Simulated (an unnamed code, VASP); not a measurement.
# Cross-check of NiHO2 (NiHO2 monolayer) between VASP and the unnamed code, part 2 of 3

One calculation is typed for both programs; each brings its own data sets. How far apart do they land? The cell is taken from a series of runs on this material, whose earlier steps may have relaxed, scaled, displaced or heated it; both programs get it as it stands.

VASP 6.6.1 and the unnamed code.

So far: The starting structure; the unnamed code: single point, PBEsol, DFT+U, pair 1.

**3. VASP: single point, PBEsol, DFT+U, pair 1**

Level of this step: PBEsol, DFT+U (Ni d 5.4 eV), spin-polarised from a ferrimagnetic start; plane waves and PAW (Ni, O, H) (VASP).

The same cell, functional, mesh and smearing now go to VASP, with its own data sets.

Lines of VASP's logs that name or quote its potential files are left out.

INCAR

```
SYSTEM = NiHO2
PREC = Accurate
ENCUT = 520
EDIFF = 1E-06
NELM = 200
ISMEAR = -1
SIGMA = 0.05
LREAL = .FALSE.
ALGO = Normal
GGA = PS
NBANDS = 53
ISPIN = 2
MAGMOM = 1.24 1.24 -1.69 -0.52 -0.52 -0.52 -0.01 -0.01 -0.01 0 0 0
LDAU = .TRUE.
LDAUTYPE = 2
LDAUL = 2 -1 -1
LDAUU = 5.4 0 0
LDAUJ = 0 0 0
LDAUPRINT = 1
LASPH = .TRUE.
LMAXMIX = 4
LORBIT = 11
LWAVE = .FALSE.
LCHARG = .FALSE.
ISIF = 2
GGA_COMPAT = .FALSE.
KPAR = 2
```

POSCAR

```
NiHO2
1.0
   -0.0000005000      5.1590157610      0.0000000000
   -4.4678394570      7.7385232080      0.0000000000
    0.0000000000      0.0000000000     17.9903920000
Ni O H
3 6 3
Direct
    0.6666670000      0.6666663333      0.4720140000
    0.6666670000      0.9999996667      0.4720140000
    0.6666670000      0.3333330000      0.4720140000
    0.0000003333      0.3333330000      0.4168890000
    0.0000003333      0.6666663333      0.4168890000
    0.0000003333      0.9999996667      0.4168890000
    0.3333336667      0.9999996667      0.5284540000
    0.3333336667      0.3333330000      0.5284540000
    0.3333336667      0.6666663333      0.5284540000
    0.3333336667      0.9999996667      0.5831110000
    0.3333336667      0.3333330000      0.5831110000
    0.3333336667      0.6666663333      0.5831110000
```

KPOINTS

```
Automatic mesh
0
Gamma
15 15 1
0 0 0
```

PAW data sets: Ni, O and H (PBE family, release 64).

Started as:

```sh
$ mpirun -np 2 vasp_std
```

Numbers of over 12 decimals in the logs are rounded to 6 here.

The program printed:

```text
[banner, memory and clock lines left out]
running    2 mpi-ranks, on    1 nodes
 distrk:  each k-point on    1 cores,    2 groups
 distr:  one band on    1 cores,    1 groups

 POSCAR found type information on POSCAR NiO H
 POSCAR found :  3 types and      12 ions
|                                                                             |
|               ----> ADVICE to this user running VASP <----                  |
|                                                                             |
|     You enforced a specific xc type in the INCAR file but a different       |
|     [... a line on the potential file left out ...]
|     I HOPE YOU KNOW WHAT YOU ARE DOING!                                     |
|                                                                             |

 LDA part: xc-table for (Slater+PW92), standard interpolation
 POSCAR, INCAR and KPOINTS ok, starting setup
 FFT: planning ... GRIDC
 FFT: planning ... GRID_SOFT
 FFT: planning ... GRID
 WAVECAR not read
 entering main loop
       N       E                     dE             d eps       ncg     rms          rms(c)
DAV:   1     0.630889660672E+03    0.63089E+03   -0.28170E+04  5724   0.110E+03
DAV:   2     0.527064806507E+02   -0.57818E+03   -0.52785E+03  6933   0.285E+02
DAV:   3    -0.672056622350E+02   -0.11991E+03   -0.11712E+03  6776   0.143E+02
DAV:   4    -0.712559231266E+02   -0.40503E+01   -0.40343E+01  6619   0.320E+01
DAV:   5    -0.713340805372E+02   -0.78157E-01   -0.78091E-01  7193   0.460E+00    0.488E+01
DAV:   6    -0.759485260763E+02   -0.46144E+01   -0.23368E+02  8837   0.179E+02    0.869E+01
DAV:   7    -0.677746601881E+02    0.81739E+01   -0.39943E+01  7270   0.588E+01    0.461E+01
DAV:   8    -0.609941244744E+02    0.67805E+01   -0.37104E+01  7395   0.104E+02    0.371E+01
DAV:   9    -0.592723211953E+02    0.17218E+01   -0.72630E+00  8033   0.331E+01    0.159E+01
DAV:  10    -0.594783281076E+02   -0.20601E+00   -0.88767E+00  8451   0.203E+01    0.699E+00
DAV:  11    -0.597243561109E+02   -0.24603E+00   -0.13089E+00  8453   0.179E+01    0.374E+00
DAV:  12    -0.598789021012E+02   -0.15455E+00   -0.30678E-01  7798   0.670E+00    0.366E+00
DAV:  13    -0.599856292513E+02   -0.10673E+00   -0.15406E-01  7785   0.703E+00    0.184E+00
DAV:  14    -0.601079485670E+02   -0.12232E+00   -0.14111E-01  7872   0.378E+00    0.746E-01
[...]
DAV:  29    -0.601306611117E+02   -0.36426E-04   -0.11236E-06  4561   0.521E-03    0.316E-03
DAV:  30    -0.601306842929E+02   -0.23181E-04   -0.76408E-07  4388   0.777E-03    0.297E-03
DAV:  31    -0.601306927339E+02   -0.84410E-05   -0.18595E-07  4606   0.455E-03    0.168E-03
DAV:  32    -0.601307031164E+02   -0.10383E-04   -0.23262E-07  4272   0.360E-03    0.911E-04
DAV:  33    -0.601307118359E+02   -0.87195E-05   -0.29604E-07  4325   0.193E-03    0.615E-04
DAV:  34    -0.601307149969E+02   -0.31610E-05   -0.72322E-08  4427   0.153E-03    0.326E-04
DAV:  35    -0.601307165774E+02   -0.15804E-05   -0.29041E-08  4338   0.887E-04    0.623E-04
DAV:  36    -0.601307173772E+02   -0.79979E-06   -0.90604E-09  4465   0.937E-04
   1 F= -.60130717E+02 E0= -.60100636E+02  d E =-.601636E-01  mag=    -0.9979
```

From OUTCAR (step 3):

```text
ion  position               nearest neighbor table
   1  0.667  0.667  0.472-   4 1.99   5 1.99   6 1.99   9 2.00   8 2.00   7 2.00   2 2.98   3 2.98
                             2 2.98   3 2.98   3 2.98   2 2.98
   2  0.667  1.000  0.472-   6 1.99   4 1.99   5 1.99   8 2.00   7 2.00   9 2.00   1 2.98   3 2.98
                             1 2.98   3 2.98   3 2.98   1 2.98
   3  0.667  0.333  0.472-   6 1.99   4 1.99   5 1.99   9 2.00   8 2.00   7 2.00   1 2.98   2 2.98
                             2 2.98   1 2.98   2 2.98   1 2.98
   4  0.000  0.333  0.417-   1 1.99   3 1.99   2 1.99
   5  0.000  0.667  0.417-   1 1.99   3 1.99   2 1.99
   6  0.000  1.000  0.417-   3 1.99   2 1.99   1 1.99
   7  0.333  1.000  0.528-  10 0.98   2 2.00   3 2.00   1 2.00
   8  0.333  0.333  0.528-  11 0.98   2 2.00   3 2.00   1 2.00
   9  0.333  0.667  0.528-  12 0.98   3 2.00   1 2.00   2 2.00
  10  0.333  1.000  0.583-   7 0.98
  11  0.333  0.333  0.583-   8 0.98
  12  0.333  0.667  0.583-   9 0.98

  LATTYP: Found a hexagonal cell.
 ALAT       =     5.1590157608
 C/A-ratio  =     3.4871752354

 Subroutine GETGRP returns: Found  6 space group operations
 (whereof  6 operations were pure point group operations)

The static configuration has the point symmetry C_3v.

 Found     27 irreducible k-points:

   k-points           NKPTS =     27   k-points in BZ     NKDIM =     27   number of bands    NBANDS=     53

   dimension x,y,z NGX =    40 NGY =   70 NGZ =  140
   dimension x,y,z NGXF=    80 NGYF=  140 NGZF=  280

   ENCUT  =  520.0 eV  38.22 Ry    6.18 a.u.   9.59 16.61 33.45*2*pi/ulx,y,z

   NELECT =      69.0000    total number of electrons

 k-points in reciprocal lattice and weights: Automatic mesh
   0.00000000  0.00000000  0.00000000       0.004
   0.06666667  0.00000000  0.00000000       0.027
   0.13333333  0.00000000  0.00000000       0.027
   0.20000000  0.00000000  0.00000000       0.027
   0.26666667  0.00000000  0.00000000       0.027
   0.33333333  0.00000000  0.00000000       0.009
   0.40000000  0.00000000  0.00000000       0.027
   0.46666667  0.00000000  0.00000000       0.027
   0.00000000  0.06666667  0.00000000       0.027
[...]
0.33333333  0.26666667  0.00000000       0.053
   0.00000000  0.33333333  0.00000000       0.027

atom =   1  type =  1  l = 2

 onsite density matrix

spin component  1

  0.9525  0.0050 -0.0000 -0.0287 -0.0000
  0.0050  0.9502 -0.0000  0.0000 -0.0287
 -0.0000 -0.0000  0.9750  0.0000  0.0000
 -0.0287  0.0000  0.0000  0.9502 -0.0050
 -0.0000 -0.0287  0.0000 -0.0050  0.9525

spin component  2

  0.7373 -0.0122 -0.0000 -0.3423 -0.0000
 -0.0122  0.5080 -0.0000  0.0000 -0.3423
 -0.0000 -0.0000  0.9802  0.0000  0.0000
 -0.3423  0.0000  0.0000  0.5080  0.0122
 -0.0000 -0.3423  0.0000  0.0122  0.7373

 occupancies and eigenvectors

  o =  0.2614  v =  0.0000  0.0000  0.0000  0.0000  0.0000 -0.5385  0.2877 -0.0000 -0.7589  0.2264      0.0000  0.0000  0.0000  0.0000  0.0000  0.0000  0.0000  0.0000  0.0000  0.0000
  o =  0.2614  v =  0.0000  0.0000  0.0000  0.0000  0.0000 -0.2264 -0.7589  0.0000 -0.2877 -0.5385      0.0000  0.0000  0.0000  0.0000  0.0000  0.0000  0.0000  0.0000  0.0000  0.0000
  o =  0.9222  v = -0.6804  0.2556 -0.0000 -0.6743  0.1304  0.0000  0.0000  0.0000  0.0000  0.0000      0.0000  0.0000  0.0000  0.0000  0.0000  0.0000  0.0000  0.0000  0.0000  0.0000
  o =  0.9222  v =  0.1304  0.6743 -0.0000  0.2556  0.6804  0.0000  0.0000  0.0000  0.0000  0.0000      0.0000  0.0000  0.0000  0.0000  0.0000  0.0000  0.0000  0.0000  0.0000  0.0000
  o =  0.9750  v = -0.0000 -0.0000 -1.0000  0.0000  0.0000  0.0000  0.0000  0.0000  0.0000  0.0000      0.0000  0.0000  0.0000  0.0000  0.0000  0.0000  0.0000  0.0000  0.0000  0.0000
  o =  0.9802  v =  0.0000  0.0000  0.0000  0.0000  0.0000 -0.0000 -0.0000 -1.0000  0.0000  0.0000      0.0000  0.0000  0.0000  0.0000  0.0000  0.0000  0.0000  0.0000  0.0000  0.0000
  o =  0.9805  v =  0.7082  0.2456 -0.0000 -0.6478 -0.1357  0.0000  0.0000  0.0000  0.0000  0.0000      0.0000  0.0000  0.0000  0.0000  0.0000  0.0000  0.0000  0.0000  0.0000  0.0000
[...]
o =  0.9826  v =  0.0000  0.0000  0.0000  0.0000  0.0000  0.2707 -0.6036  0.0000 -0.2288  0.7142      0.0000  0.0000  0.0000  0.0000  0.0000  0.0000  0.0000  0.0000  0.0000  0.0000
  o =  1.0570  v =  0.0000  0.0000  0.0000  0.0000  0.0000 -0.6036  0.2707  0.0000 -0.7142  0.2288      0.0000  0.0000  0.0000  0.0000  0.0000  0.0000  0.0000  0.0000  0.0000  0.0000
  o =  1.0570  v =  0.0000  0.0000  0.0000  0.0000  0.0000  0.2288  0.7142  0.0000  0.2707  0.6036      0.0000  0.0000  0.0000  0.0000  0.0000  0.0000  0.0000  0.0000  0.0000  0.0000

 average (electrostatic) potential at core
       1 -94.3907       2 -94.3907       3 -93.5496       4 -77.5179       5 -77.5179
       6 -77.5179       7 -78.9087       8 -78.9087       9 -78.9087      10 -42.7571
      11 -42.7571      12 -42.7572

 E-fermi :  -3.1401

 spin component 1
 k-point     1 :       0.0000    0.0000    0.0000
  band No.  band energies     occupation
    ...
     31      -4.3670      1.00000
     32      -4.3670      1.00000
     33      -3.8804      1.00000
     34      -3.1760      0.67231
     35      -3.1760      0.67231
     36      -2.6403      0.00005
     37      -2.6403      0.00005
     38      -1.3320      0.00000
     39       0.7416      0.00000
     40       0.7416      0.00000
    ...

 k-point     2 :       0.0667    0.0000    0.0000
  band No.  band energies     occupation
    ...
     31      -4.4293      1.00000
     32      -4.3129      1.00000
     33      -3.8164      1.00000
     34      -3.1689      0.64026
     35      -3.1626      0.61093
     36      -2.7284      0.00027
     37      -2.6628      0.00007
     38      -1.2275      0.00000
     39       0.7139      0.00000
     40       0.7325      0.00000
    ...

 k-point     3 :       0.1333    0.0000    0.0000
  band No.  band energies     occupation
    ...
     30      -4.6526      1.00000
     31      -4.5013      1.00000
     32      -4.1358      1.00000
     33      -3.7375      0.99999
     34      -3.1408      0.50360
     35      -3.1385      0.49224
     36      -2.9322      0.01543
     37      -2.7151      0.00020
     38      -0.9373      0.00000
     39       0.6726      0.00000
    ...

 k-point     4 :       0.2000    0.0000    0.0000
  band No.  band energies     occupation
    ...
     30      -4.6859      1.00000
     31      -4.5458      1.00000
     32      -3.9839      1.00000
     33      -3.7911      1.00000
     34      -3.1866      0.71713
     35      -3.0726      0.20603
     36      -3.0205      0.08383
     37      -2.7512      0.00042
     38      -0.4999      0.00000
     39       0.6612      0.00000
    ...

 k-point     5 :       0.2667    0.0000    0.0000
  band No.  band energies     occupation
    ...
     30      -4.7978      1.00000
     31      -4.6720      1.00000
     32      -3.9573      1.00000
     33      -3.9500      1.00000
     34      -3.1694      0.64284
     35      -3.0248      0.09074
     36      -3.0194      0.08220
     37      -2.7206      0.00023
     38       0.0432      0.00000
     39       0.5898      0.00000
    ...

 k-point     6 :       0.3333    0.0000    0.0000
  band No.  band energies     occupation
    ...
     29      -4.8733      1.00000
     30      -4.8733      1.00000
     31      -4.8439      1.00000
     32      -3.9854      1.00000
     33      -3.9854      1.00000
     34      -3.1377      0.48798
     35      -3.0218      0.08581
     36      -3.0218      0.08581
     37      -2.6845      0.00011
     38       0.4655      0.00000
    ...

  Total       -4.0357619     -4.0357619     -4.6624520     -0.0000000     -0.0000000      0.0000000
  in kB      -15.5930529    -15.5930529    -18.0144078     -0.0000000     -0.0000000      0.0000000
  external PRESSURE =     -16.4001712 kB  Pullay stress =       0.0000000 kB

  energy-cutoff  :      520.00
  volume of cell :      414.67
      direct lattice vectors                 reciprocal lattice vectors
    -0.000000500  5.159015761  0.000000000     0.335732781  0.193835455  0.000000000
    -4.467839457  7.738523208  0.000000000    -0.223821867 -0.000000022  0.000000000
     0.000000000  0.000000000 17.990392000     0.000000000  0.000000000  0.055585226

 POSITION                                       TOTAL-FORCE (eV/Angst)
 -----------------------------------------------------------------------------------
     -2.97856      8.59836      8.49172        -0.000000      0.000000     -1.054034
     -4.46784     11.17787      8.49172        -0.000000      0.000000     -1.054034
     -1.48928      6.01885      8.49172        -0.000000      0.000000     -1.575324
     -1.48928      2.57951      7.50000        -0.000000      0.647245      1.112861
     -2.97856      5.15901      7.50000        -0.560531     -0.323623      1.112861
     -4.46784      7.73852      7.50000         0.560531     -0.323622      1.112861
     -4.46784      9.45819      9.50709         0.347875      0.200846      0.552588
     -1.48928      4.29918      9.50709         0.000000     -0.401691      0.552588
     -2.97856      6.87869      9.50709        -0.347875      0.200845      0.552588
     -4.46784      9.45819     10.49040         0.090467      0.052231     -0.437651
     -1.48928      4.29918     10.49040         0.000000     -0.104463     -0.437651
     -2.97856      6.87869     10.49040        -0.090467      0.052231     -0.437651
 -----------------------------------------------------------------------------------
    total drift:                               -0.000001      0.000006     -0.001906

  FREE ENERGIE OF THE ION-ELECTRON SYSTEM (eV)
  ---------------------------------------------------
  free  energy   TOTEN  =       -60.1307173772 eV

  energy  without entropy=      -60.0705537890  energy(sigma->0) =      -60.10063558

 total charge
# of ion       s       p       d       tot
------------------------------------------
    1        0.404   0.533   8.222   9.159
    2        0.404   0.533   8.222   9.159
    3        0.396   0.543   8.286   9.225
    4        1.583   3.246   0.000   4.829
    5        1.583   3.246   0.000   4.829
    6        1.583   3.246   0.000   4.829
    7        1.555   3.540   0.000   5.095
    8        1.555   3.540   0.000   5.095
    9        1.555   3.540   0.000   5.095
   10        0.612   0.112   0.000   0.724
   11        0.612   0.112   0.000   0.724
   12        0.612   0.112   0.000   0.724
--------------------------------------------------
tot         12.453  22.306  24.730  59.488

 magnetization (x)
# of ion       s       p       d       tot
------------------------------------------
    1        0.016  -0.006   1.309   1.320
    2        0.016  -0.006   1.309   1.320
    3        0.003   0.004  -1.796  -1.789
    4       -0.004  -0.506   0.000  -0.510
    5       -0.004  -0.506   0.000  -0.510
    6       -0.004  -0.506   0.000  -0.510
    7        0.003  -0.015   0.000  -0.012
    8        0.003  -0.015   0.000  -0.012
    9        0.003  -0.015   0.000  -0.012
   10        0.000  -0.000   0.000   0.000
   11        0.000  -0.000   0.000   0.000
   12        0.000  -0.000   0.000   0.000
--------------------------------------------------
tot          0.031  -1.569   0.823  -0.715

[... 6 further parts left out ...]
```

The magnetic state follows from one typed start and may not be the lowest.

**4. Differences**

Known differences besides the potentials themselves: VASP starts from the moments at which the unnamed code ended; U acts on the PAW sphere in VASP and on atomic orbitals in the unnamed code, so only states and trends compare; the data sets hold 93 valence electrons in the unnamed code (on its default PAW (the set named soft_2) files) and 69 in VASP; the cutoff is 420 eV in the unnamed code and 520 eV in VASP; the unnamed code makes its cores anew for this functional, VASP keeps those of its PBE data sets; site moments are counted in spheres of each program's own size. Total energies have different zeros and are not compared.

Both answers:

| quantity | unnamed code | VASP | difference |
| --- | --- | --- | --- |
| total moment (μB) | -0.96 | -1.00 | +0.04 |
| moment on Ni3 (μB) | -1.69 | -1.79 | +0.10 |
| moment on Ni1 (μB) | 1.24 | 1.32 | -0.08 |
| moment on Ni2 (μB) | 1.24 | 1.32 | -0.08 |
| moment on O4 (μB) | -0.52 | -0.51 | -0.01 |
| moment on O5 (μB) | -0.52 | -0.51 | -0.01 |
| moment on O6 (μB) | -0.52 | -0.51 | -0.01 |

Where the cell holds vacuum, a pressure given here is an average over it and none of the material.

(Continued in part 3 of 3.)

[Lines on the potential files, build, host, timing and source positions are cut from VASP's logs without a mark.]

[Logs are printed without paths, hosts, clocks, repeated set-up lines and the standing remarks that a program may print on its own settings, such as how far it seeks lower states.]

[Hosts, paths, dates, database ids (printed as entryN), source tags and the programs' standing remarks are cut or masked in the printed files.]

[VASP runs that did not converge can be left out without a line of their own.]
